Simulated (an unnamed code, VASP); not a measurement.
**Cross-check of CdO (Monteponite) between VASP and the unnamed code**

One calculation is typed for both programs; each brings its own data sets and cutoff. How far apart do they land? The cell is taken from a series of VASP runs on this material, whose earlier steps may have relaxed, scaled or displaced it; both programs get it as it stands.

Calculated with the unnamed code; plane waves, with VASP 6.6.1 beside it; band structure at HSE06 and band structure at PBE0.

### 1. The starting structure

It takes space group Fm-3m (No. 225, cubic). The conventional cell has a = 4.695 Å, b = 4.695 Å, c = 4.695 Å, α = 90.00°, β = 90.00°, γ = 90.00°. Nearest to Cd lie 6 O at 2.35 Å. O has 6 Cd at 2.35 Å nearest. Farther neighbours and most contacts between anions are not listed.

Coordinates:

```
Cd O
1.0
     0.00000    2.34765    2.34765
     2.34765    0.00000    2.34765
     2.34765    2.34765    0.00000
Cd O
1 1
Cartesian
  0.0000 0.0000 0.0000
  2.3476 2.3476 2.3476
```

### 2. VASP: band structure, HSE06

The same path points are solved in both programs, so levels can be compared one by one.

Lines of VASP's logs that name or quote its potential files are left out.

The run reads the wave functions of an earlier VASP run, which isn't shown here.

The input, INCAR:

```
SYSTEM = CdO
PREC = Accurate
ENCUT = 460
EDIFF = 1E-06
NELM = 100
ISMEAR = 0
SIGMA = 0.03
LREAL = .FALSE.
ALGO = Normal
LHFCALC = .TRUE.
AEXX = 0.25
GGA = PE
HFSCREEN = 0.2
LASPH = .TRUE.
NBANDS = 15
PRECFOCK = Fast
LORBIT = 11
LWAVE = .FALSE.
LCHARG = .FALSE.
KPAR = 4
```

The input, POSCAR:

```
CdO
1.0
    0.0000000000      2.3476500000      2.3476500000
    2.3476500000      0.0000000000      2.3476500000
    2.3476500000      2.3476500000      0.0000000000
Cd O
1 1
Direct
    0.0000000000      0.0000000000      0.0000000000
    0.5000000000      0.5000000000      0.5000000000
```

The input, KPOINTS:

```
Automatic mesh
0
Gamma
5 5 5
0 0 0
```

The input, KPOINTS_OPT:

```
Line mode
10
Line-mode
Reciprocal
  0.00000000   0.00000000   0.00000000 GAMMA
  0.50000000   0.00000000   0.50000000 X

  0.50000000   0.00000000   0.50000000 X
  0.50000000   0.25000000   0.75000000 W

  0.50000000   0.25000000   0.75000000 W
  0.37500000   0.37500000   0.75000000 K

  0.37500000   0.37500000   0.75000000 K
  0.00000000   0.00000000   0.00000000 GAMMA

  0.00000000   0.00000000   0.00000000 GAMMA
  0.50000000   0.50000000   0.50000000 L

  0.50000000   0.50000000   0.50000000 L
  0.62500000   0.25000000   0.62500000 U

  0.62500000   0.25000000   0.62500000 U
  0.50000000   0.25000000   0.75000000 W

  0.50000000   0.25000000   0.75000000 W
  0.50000000   0.50000000   0.50000000 L

  0.50000000   0.50000000   0.50000000 L
  0.37500000   0.37500000   0.75000000 K

  0.62500000   0.25000000   0.62500000 U
  0.50000000   0.00000000   0.50000000 X
```

The projector-augmented-wave data sets are Cd and O (PBE family, release 64).

Launch:

```console
$ mpirun -np 4 vasp_std
```

Numbers of over 12 decimals in the logs are rounded to 6 here.

Output:

```text
[banner, memory and clock lines left out]
running    4 mpi-ranks, on    1 nodes
 distrk:  each k-point on    1 cores,    4 groups
 distr:  one band on    1 cores,    1 groups

 POSCAR found type information on POSCAR CdO
 POSCAR found :  2 types and       2 ions
 LDA part: xc-table for (Slater+PW92), standard interpolation
 found WAVECAR, reading the header
 POSCAR, INCAR and KPOINTS ok, starting setup
 FFT: planning ... GRIDC
 FFT: planning ... GRID_SOFT
 FFT: planning ... GRID
 reading WAVECAR
 the WAVECAR file was read successfully
 initial charge from wavefunction
 entering main loop
       N       E                     dE             d eps       ncg     rms          rms(c)
DAV:   1    -0.100625613593E+02   -0.10063E+02   -0.10131E+00   307   0.132E+01    0.267E+00
DAV:   2    -0.100234062057E+02    0.39155E-01   -0.12142E-01   307   0.393E+00    0.128E+00
DAV:   3    -0.100163365169E+02    0.70697E-02   -0.31152E-02   335   0.200E+00    0.704E-01
DAV:   4    -0.100156422040E+02    0.69431E-03   -0.27002E-03   349   0.904E-01    0.406E-01
DAV:   5    -0.100153191311E+02    0.32307E-03   -0.79630E-04   307   0.341E-01    0.241E-01
DAV:   6    -0.100152368687E+02    0.82262E-04   -0.55406E-05   314   0.809E-02    0.144E-01
DAV:   7    -0.100152016845E+02    0.35184E-04   -0.12357E-05   300   0.430E-02    0.856E-02
DAV:   8    -0.100151924462E+02    0.92383E-05   -0.51858E-06   300   0.259E-02    0.521E-02
DAV:   9    -0.100151892193E+02    0.32269E-05   -0.15256E-06   269   0.145E-02    0.317E-02
DAV:  10    -0.100151881685E+02    0.10508E-05   -0.49349E-07   150   0.772E-03    0.190E-02
DAV:  11    -0.100151878593E+02    0.30921E-06   -0.13533E-07   150   0.436E-03
   1 F= -.10015188E+02 E0= -.10015188E+02  d E =-.121499E-30
 Start KPOINTS_OPT (optional k-point list driver)
k-point batch [1-10\100]
       N       E                     dE             ncg
DAV:   1     0.385299735242E+03   -0.33437E+04      308
DAV:   2    -0.100142769541E+04   -0.13867E+04      335
DAV:   3    -0.105371050033E+04   -0.52283E+02      370
DAV:   4    -0.105418323888E+04   -0.47274E+00      412
DAV:   5    -0.105418465018E+04   -0.14113E-02      398
DAV:   6    -0.105418465433E+04   -0.41476E-05      398
DAV:   7    -0.105418465435E+04   -0.14988E-07      318
[...]
k-point batch [91-100\100]
       N       E                     dE             ncg
DAV:   1     0.400193027166E+03   -0.75181E+04      300
DAV:   2    -0.102253404601E+04   -0.14227E+04      356
DAV:   3    -0.107466629338E+04   -0.52132E+02      356
DAV:   4    -0.107508240453E+04   -0.41611E+00      384
DAV:   5    -0.107508361538E+04   -0.12109E-02      398
DAV:   6    -0.107508361915E+04   -0.37717E-05      391
DAV:   7    -0.107508361916E+04   -0.11864E-07      311
```

OUTCAR, selected parts (step 2):

```text
ion  position               nearest neighbor table
   1  0.000  0.000  0.000-   2 2.35   2 2.35   2 2.35   2 2.35   2 2.35   2 2.35
   2  0.500  0.500  0.500-   1 2.35   1 2.35   1 2.35   1 2.35   1 2.35   1 2.35

  LATTYP: Found a face centered cubic cell.
 ALAT       =     4.6953000000

 Subroutine GETGRP returns: Found 48 space group operations
 (whereof 48 operations were pure point group operations)

The static configuration has the point symmetry O_h .

 Found     10 irreducible k-points:

   k-points           NKPTS =     10   k-points in BZ     NKDIM =    125   number of bands    NBANDS=     15

   dimension x,y,z NGX =    24 NGY =   24 NGZ =   24
   dimension x,y,z NGXF=    48 NGYF=   48 NGZF=   48

   ENCUT  =  460.0 eV  33.81 Ry    5.81 a.u.   5.81  5.81  5.81*2*pi/ulx,y,z

   NELECT =      18.0000    total number of electrons

 k-points in reciprocal lattice and weights: Automatic mesh
   0.00000000  0.00000000  0.00000000       0.008
   0.20000000  0.00000000  0.00000000       0.064
   0.40000000  0.00000000  0.00000000       0.064
   0.20000000  0.20000000  0.00000000       0.048
   0.40000000  0.20000000  0.00000000       0.192
  -0.40000000  0.20000000  0.00000000       0.192
  -0.20000000  0.20000000  0.00000000       0.096
   0.40000000  0.40000000  0.00000000       0.048
  -0.40000000  0.40000000  0.00000000       0.096
  -0.40000000  0.40000000  0.20000000       0.192

  exchange ACFDT corr.  =         0.00000000  see jH, gK, PRB 81, 115126

 average (electrostatic) potential at core
       1 -31.2296       2 -65.6740

 E-fermi :   1.1335

 k-point     1 :       0.0000    0.0000    0.0000
  band No.  band energies     occupation
    ...
      5      -6.2421      2.00000
      6      -6.2421      2.00000
      7      -0.3478      2.00000
      8      -0.3478      2.00000
      9      -0.3477      2.00000
     10       1.9314      0.00000
     11      17.6032      0.00000
     12      19.8320      0.00000
     13      19.8320      0.00000
     14      19.8320      0.00000
    ...

 k-point     2 :       0.2000    0.0000    0.0000
  band No.  band energies     occupation
    ...
      5      -6.2725      2.00000
      6      -6.2725      2.00000
      7      -2.1397      2.00000
      8       0.1421      2.00000
      9       0.1421      2.00000
     10       4.3413      0.00000
     11      14.1269      0.00000
     12      17.6453      0.00000
     13      17.6453      0.00000
     14      19.5047      0.00000
    ...

 k-point     3 :       0.4000    0.0000    0.0000
  band No.  band energies     occupation
    ...
      5      -5.9977      2.00000
      6      -5.9977      2.00000
      7      -3.0633      2.00000
      8       0.8885      2.00000
      9       0.8886      2.00000
     10       6.6251      0.00000
     11      10.8306      0.00000
     12      15.1767      0.00000
     13      15.1767      0.00000
     14      20.3838      0.00000
    ...

  energy-cutoff  :      460.00
  volume of cell :       25.88
      direct lattice vectors                 reciprocal lattice vectors
     0.000000000  2.347650000  2.347650000    -0.212978936  0.212978936  0.212978936
     2.347650000  0.000000000  2.347650000     0.212978936 -0.212978936  0.212978936
     2.347650000  2.347650000  0.000000000     0.212978936  0.212978936 -0.212978936

 POSITION                                       TOTAL-FORCE (eV/Angst)
 -----------------------------------------------------------------------------------
      0.00000      0.00000      0.00000        -0.000000      0.000000      0.000000
      2.34765      2.34765      2.34765         0.000000     -0.000000     -0.000000
 -----------------------------------------------------------------------------------
    total drift:                               -0.000011      0.000001     -0.000015

  FREE ENERGIE OF THE ION-ELECTRON SYSTEM (eV)
  ---------------------------------------------------
  free  energy   TOTEN  =       -10.0151878593 eV

  energy  without entropy=      -10.0151878593  energy(sigma->0) =      -10.01518786

 total charge
# of ion       s       p       d       tot
------------------------------------------
    1        0.300   0.251   9.693  10.244
    2        1.576   3.409   0.000   4.985
--------------------------------------------------
tot          1.876   3.660   9.693  15.229

[... 3 further parts left out ...]
```

[end of part 1 of 2]

[Lines on the potential files, build, host, timing and source positions are cut from VASP's logs without a mark.]

[Logs are printed without paths, hosts, clocks, repeated set-up lines and the standing remarks that a program may print on its own settings, such as how far it seeks lower states.]

[Hosts, paths, dates, database ids (printed as entryN), source tags and the programs' standing remarks are cut or masked in the printed files.]
